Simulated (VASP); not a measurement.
# YSb (Fm-3m) in VASP: notebook

Runs on YSb. Level: PBEsol. Tasks: single point, relaxation of cell and atoms.

All numbers are computed with VASP 6.6.1; they aren't measurements. Logs are shortened: lines on timing, memory, paths and dates and some standing lists are left out, and cuts for length are marked.

### Step 1. The cell of the first run

Symmetry: Fm-3m, No. 225, cubic system. Conventional cell: a = 6.116 Å, b = 6.116 Å, c = 6.116 Å, α = 90.00°, β = 90.00°, γ = 90.00°. Within 4.0 Å of Y (site symmetry m-3m) lie 6 Sb at 3.06 Å. Sb (site symmetry m-3m) has 6 Y at 3.06 Å within 4.0 Å.

### Step 2. Single point, PBEsol

INCAR

```
  ALGO = Normal
  EDIFF = 1E-6
  ENCUT = 500
  GGA = PS
  GGA_COMPAT = F
  ISIF = 2
  ISMEAR = -1
  LASPH = T
  LCHARG = F
  LREAL = F
  LWAVE = F
  NBANDS = 15
  NELM = 120
  PREC = Accurate
  SIGMA = 0.1
```

KPOINTS

```
k-points
0
Gamma
  10 10 10
```

POSCAR

```
YSb
1.0
    0.0000000000      3.0582456089      3.0582456089
    3.0582456089      0.0000000000      3.0582456089
    3.0582456089      3.0582456089      0.0000000000
Y Sb
1 1
Direct
    0.5000000000      0.5000000000      0.5000000000
    0.0000000000      0.0000000000      0.0000000000
```

Potentials or basis: VASP PAW PBE potentials, release 64 (Y_sv, Sb).

Run with:

```console
$ cat potpaw_PBE.64/Y_sv/POTCAR potpaw_PBE.64/Sb/POTCAR > POTCAR
$ mpirun -np 1 vasp_std > vasp.out
```

OUTCAR:

```text
EDIFF = 1E-6
   ENCUT = 500
   GGA = PS
   ISIF = 2
   ISMEAR = -1
   LASPH = T
   LREAL = F
   NELM = 120
   PREC = Accurate

 ion  position               nearest neighbor table
   1  0.500  0.500  0.500-   2 3.06   2 3.06   2 3.06   2 3.06   2 3.06   2 3.06
   2  0.000  0.000  0.000-   1 3.06   1 3.06   1 3.06   1 3.06   1 3.06   1 3.06

  LATTYP: Found a face centered cubic cell.
 ALAT       =     6.1164912178

  Lattice vectors:

 A1 = (   0.0000000000,   3.0582456089,   3.0582456089)
 A2 = (   3.0582456089,   0.0000000000,   3.0582456089)
 A3 = (   3.0582456089,   3.0582456089,   0.0000000000)

Analysis of symmetry for initial positions (statically):
=====================================================================
 Subroutine PRICEL returns:
 Original cell was already a primitive cell.

 Routine SETGRP: Setting up the symmetry group for a
 face centered cubic supercell.

 Subroutine GETGRP returns: Found 48 space group operations
 (whereof 48 operations were pure point group operations)
 out of a pool of 48 trial point group operations.

The static configuration has the point symmetry O_h .

Analysis of symmetry for dynamics (positions and initial velocities):
=====================================================================
 Subroutine PRICEL returns:
 Original cell was already a primitive cell.

 Routine SETGRP: Setting up the symmetry group for a
 face centered cubic supercell.

 Subroutine GETGRP returns: Found 48 space group operations
 (whereof 48 operations were pure point group operations)
 out of a pool of 48 trial point group operations.

The dynamic configuration has the point symmetry O_h .

 Subroutine INISYM returns: Found 48 space group operations
 (whereof 48 operations are pure point group operations),
 and found     1 'primitive' translations

----------------------------------------------------------------------------------------

                                     Primitive cell

  volume of cell :      57.2067

  direct lattice vectors                    reciprocal lattice vectors
     0.000000000  3.058245609  3.058245609    -0.163492428  0.163492428  0.163492428
     3.058245609  0.000000000  3.058245609     0.163492428 -0.163492428  0.163492428
     3.058245609  3.058245609  0.000000000     0.163492428  0.163492428 -0.163492428

  length of vectors
     4.325012417  4.325012417  4.325012417     0.283177192  0.283177192  0.283177192

[... 88 lines left out ...]
   POTIM  = 0.5000    time-step for ionic-motion
   TEBEG  =    0.0;   TEEND  =   0.0 temperature during run
   PSTRESS=    0.0 pullay stress
   NELECT =      16.0000    total number of electrons
   NUPDOWN=      -1.0000    fix difference up-down
   EMIN   =  10.00;   EMAX   =-10.00  energy-range for DOS
   EFERMI =   0.00;   METHOD = LEGACY
   ISMEAR =    -1;   SIGMA  =   0.10  broadening in eV -4-tet -1-fermi 0-gaus
   EFERMI_NEDOS =   21; number of points for ismear=-14 and -15
   IALGO  =     38    algorithm
   IMIX   =      4    mixing-type and parameters
     AMIX     =   0.40;   BMIX     =  1.00
     AMIX_MAG =   1.60;   BMIX_MAG =  1.00
  volume/ion in A,a.u.               =      28.60       193.03
  Fermi-wavevector in a.u.,A,eV,Ry     =   1.070613  2.023165 15.595160  1.146212
  Thomas-Fermi vector in A             =   2.206328
   LORBIT       =      0    0 simple, 1 ext, 2 COOP (PROOUT), +10 PAW based schemes
   GGA     = PS    functional components
   LHFCALC =     F    Hartree Fock is set to
   AEXX    =    0.0000 exact exchange contribution
   IVDW    =     0    specifies the selected vdW correction
   LEPSILON=     F    determine dielectric tensor
   LRPA    =     F    only Hartree local field effects (RPA)
 non-spin polarized calculation
  energy-cutoff  :      500.00
  volume of cell :       57.21
 maximum number of plane-waves:      1470
   NGX = 15   NGY = 15   NGZ = 15

 number of electron      16.0000000 magnetization

 Free energy of the ion-electron system (eV)
  ---------------------------------------------------
  ext. energy  EPLUGINS =         0.00000000
  ---------------------------------------------------
  free energy    TOTEN  =       -13.78405711 eV

  energy without entropy =      -13.77350992  energy(sigma->0) =      -13.77878352

 E-fermi :   5.2864     XC(G=0):  -9.9443

 val. band max:        5.1580798626   @ k =   0.3000   0.3000   0.0000
 cond. band min:       5.3513154901   @ k =   0.5000   0.4000   0.0000
 fundamental gap:      0.1932356274
 Fermi energy:         5.2863802345

 k-point     1 :       0.0000    0.0000    0.0000
  band No.  band energies     occupation
      1     -37.3810      2.00000
      2     -17.3762      2.00000
      3     -17.3762      2.00000
      4     -17.3762      2.00000
      5      -4.7182      2.00000
      6       6.0879      0.00066
      7       6.0879      0.00066
      8       6.0879      0.00066
      9       6.3434      0.00005
     10       6.3434      0.00005
     11       6.3434      0.00005
     12       7.0156      0.00000
     13       7.0156      0.00000
     14       9.4452      0.00000
[... 401 lines left out ...]
      2     -17.4565      2.00000
      3     -17.4085      2.00000
      4     -17.4054      2.00000
      5      -3.5955      2.00000
      6       2.1791      2.00000
      7       3.9876      2.00000
      8       4.4240      1.99964
      9       5.5188      0.17828
     10       7.9221      0.00000
     11       8.7805      0.00000
     12       9.0307      0.00000
     13       9.7544      0.00000
     14      10.2712      0.00000
     15      13.9655      0.00000

 [... further k-points ...]

------------------------ aborting loop because EDIFF is reached ----------------------------------------

  FORCE on cell =-STRESS in cart. coord.  units (eV):
  Direction    XX          YY          ZZ          XY          YZ          ZX
  --------------------------------------------------------------------------------------
  -------------------------------------------------------------------------------------
  Total        0.0223306      0.0223306      0.0223306      0.0000000      0.0000000     -0.0000000
  in kB        0.6254077      0.6254077      0.6254077      0.0000000      0.0000000     -0.0000000
  external PRESSURE =       0.6254077 kB  Pullay stress =       0.0000000 kB

 VOLUME and BASIS-vectors are now :
 -----------------------------------------------------------------------------
  energy-cutoff  :      500.00
  volume of cell :       57.21
      direct lattice vectors                 reciprocal lattice vectors
     0.000000000  3.058245609  3.058245609    -0.163492428  0.163492428  0.163492428
     3.058245609  0.000000000  3.058245609     0.163492428 -0.163492428  0.163492428
     3.058245609  3.058245609  0.000000000     0.163492428  0.163492428 -0.163492428

 POSITION                                       TOTAL-FORCE (eV/Angst)
 -----------------------------------------------------------------------------------
      3.05825      3.05825      3.05825        -0.000000     -0.000000     -0.000000
      0.00000      0.00000      0.00000         0.000000      0.000000      0.000000
 -----------------------------------------------------------------------------------
    total drift:                               -0.000000     -0.000000      0.000000

  FREE ENERGIE OF THE ION-ELECTRON SYSTEM (eV)
  ---------------------------------------------------
  free  energy   TOTEN  =       -13.7840571079 eV

  energy  without entropy=      -13.7735099240  energy(sigma->0) =      -13.77878352
```

OSZICAR:

```text
N       E                     dE             d eps       ncg     rms          rms(c)
DAV:   1     0.514532033796E+02    0.51453E+02   -0.68120E+03  1410   0.901E+02
DAV:   2    -0.105192495253E+02   -0.61972E+02   -0.58200E+02  1873   0.203E+02
DAV:   3    -0.144626563222E+02   -0.39434E+01   -0.38995E+01  2436   0.360E+01
DAV:   4    -0.145620733256E+02   -0.99417E-01   -0.99383E-01  1731   0.527E+00
DAV:   5    -0.145640339726E+02   -0.19606E-02   -0.19606E-02  2025   0.671E-01    0.264E+01
DAV:   6    -0.138588772966E+02    0.70516E+00   -0.84310E-01  1600   0.536E+00    0.188E+01
DAV:   7    -0.138146189431E+02    0.44258E-01   -0.59854E-01  1966   0.451E+00    0.366E+00
DAV:   8    -0.137859846169E+02    0.28634E-01   -0.16354E-01  1557   0.256E+00    0.454E-01
DAV:   9    -0.137840110675E+02    0.19735E-02   -0.10970E-02  1557   0.742E-01    0.209E-01
DAV:  10    -0.137840475796E+02   -0.36512E-04   -0.47930E-04  1867   0.163E-01    0.213E-01
DAV:  11    -0.137840615353E+02   -0.13956E-04   -0.85917E-05  1775   0.829E-02    0.101E-01
DAV:  12    -0.137840580533E+02    0.34820E-05   -0.40714E-06  1858   0.178E-02    0.132E-02
DAV:  13    -0.137840571079E+02    0.94538E-06   -0.16549E-06  1762   0.669E-03
   1 F= -.13784057E+02 E0= -.13778784E+02  d E =-.105472E-01
```

stdout:

```text
POSCAR found type information on POSCAR Y Sb
 POSCAR found :  2 types and       2 ions
 scaLAPACK will be used
 -----------------------------------------------------------------------------
|                                                                             |
|                                                                             |
|     You enforced a specific xc type in the INCAR file but a different       |
|     I HOPE YOU KNOW WHAT YOU ARE DOING!                                     |
|                                                                             |
 -----------------------------------------------------------------------------

 LDA part: xc-table for (Slater+PW92), standard interpolation
 POSCAR, INCAR and KPOINTS ok, starting setup
 FFT: planning ... GRIDC
 FFT: planning ... GRID_SOFT
 FFT: planning ... GRID
 WAVECAR not read
 entering main loop
```

It took 41 s on 1 thread of Intel Xeon (Emerald Rapids), shared host; peak memory 0.21 GiB.

What came out:

```
Free energy            : -13.7841 eV
Pressure               : 0.1 GPa
Band gap on the k mesh : zero (bands 8 and 9 overlap by 1.36 eV)
```

Levels at points of the mesh, in eV from the Fermi level:
```tsv
k point	band 4	band 5	band 6	band 7	band 8	band 9	band 10	band 11	band 12	band 13
(0.00, 0.00, 0.00)	-22.66	-10.00	0.80	0.80	0.80	1.06	1.06	1.06	1.73	1.73
(0.50, 0.00, 0.00)	-22.67	-8.43	-4.34	-1.85	-1.85	2.96	2.96	3.22	3.39	6.18
(0.50, 0.50, 0.00)	-22.70	-8.78	-2.96	-0.72	-0.72	-0.56	2.60	3.01	3.66	3.66
```

Caveat: the PAW data sets were made with another functional, which shifts forces and pressure a little; spin-orbit coupling is left out, which moves the levels of the heavy elements.

### Step 3. Relaxation of cell and atoms, PBEsol

This run uses another cell than the first one, of 29.65 Å³/atom.

INCAR

```
SYSTEM = YSb
  PREC = Accurate
  ENCUT = 500
  EDIFF = 1E-7
  ISMEAR = -1
  SIGMA = 0.1
  LREAL = .FALSE.
  LASPH = .TRUE.
  NELM = 120
  ALGO = Normal
  ISIF = 3
  LWAVE = .FALSE.
  LCHARG = .FALSE.
  GGA = PS
  IBRION = 2
  NSW = 100
  EDIFFG = -0.002
  GGA_COMPAT = .FALSE.
  NELMIN = 4
```

KPOINTS

```
regular mesh
0
G
  10 10 10
  0 0 0
```

POSCAR

```
YSb
1.0
    0.0000000000      3.0950000000      3.0950000000
    3.0950000000      0.0000000000      3.0950000000
    3.0950000000      3.0950000000      0.0000000000
Y Sb
1 1
Direct
    0.5000000000      0.5000000000      0.5000000000
    0.0000000000      0.0000000000      0.0000000000
```

Potentials or basis: VASP PAW PBE potentials, release 64 (Y_sv, Sb).

Run with:

```console
$ cat potpaw_PBE.64/Y_sv/POTCAR potpaw_PBE.64/Sb/POTCAR > POTCAR
$ mpirun -np 1 vasp_std > vasp.out
```

Run time: 51 s. Hardware: 1 thread of Intel Xeon (Emerald Rapids), shared host; peak memory 0.22 GiB.

Results (log left out):

* Free energy: -13.7842 eV
* Relaxed volume: 28.63 Å³/atom
* Relaxed cell: a = 4.327 Å, b = 4.327 Å, c = 4.327 Å, α = 60.00°, β = 60.00°, γ = 60.00°
* Space group after relaxing (to 0.1 Å): Fm-3m (No. 225)
* Energy gained by relaxing: 6.9 meV/atom
* Ionic steps: 3
* Pressure after relaxing: 0.0 GPa
* Band gap on the k mesh: zero (bands 8 and 9 overlap by 1.36 eV)

Step by step:
```tsv
step	energy change (eV)	largest force (eV/Å)	pressure (GPa)	volume (Å³)
1	0.0000	0.0000	-2.11	59.29
2	-0.0079	0.0000	1.51	56.01
3	-0.0138	0.0000	0.00	57.27
```

Final structure:
```
CELL_PARAMETERS angstrom
0.00000 3.05934 3.05934
3.05934 0.00000 3.05934
3.05934 3.05934 0.00000
ATOMIC_POSITIONS crystal
Y 0.50000 0.50000 0.50000
Sb 0.00000 0.00000 0.00000
```

Levels at points of the mesh, in eV from the Fermi level:
| k point | band 4 | band 5 | band 6 | band 7 | band 8 | band 9 | band 10 | band 11 | band 12 |
| --- | --- | --- | --- | --- | --- | --- | --- | --- | --- |
| (0.00, 0.00, 0.00) | -22.67 | -10.00 | 0.80 | 0.80 | 0.80 | 1.06 | 1.06 | 1.06 | 1.73 |
| (0.50, 0.00, 0.00) | -22.67 | -8.43 | -4.34 | -1.85 | -1.85 | 2.95 | 2.95 | 3.22 | 3.38 |
| (0.50, 0.50, 0.00) | -22.71 | -8.78 | -2.96 | -0.72 | -0.72 | -0.56 | 2.60 | 3.00 | 3.66 |

Caveat: the PAW data sets were made with another functional, which shifts forces and pressure a little; spin-orbit coupling is left out, which moves the levels of the heavy elements.

The gap in the log of VASP goes by the Fermi energy; the results here count the filled bands.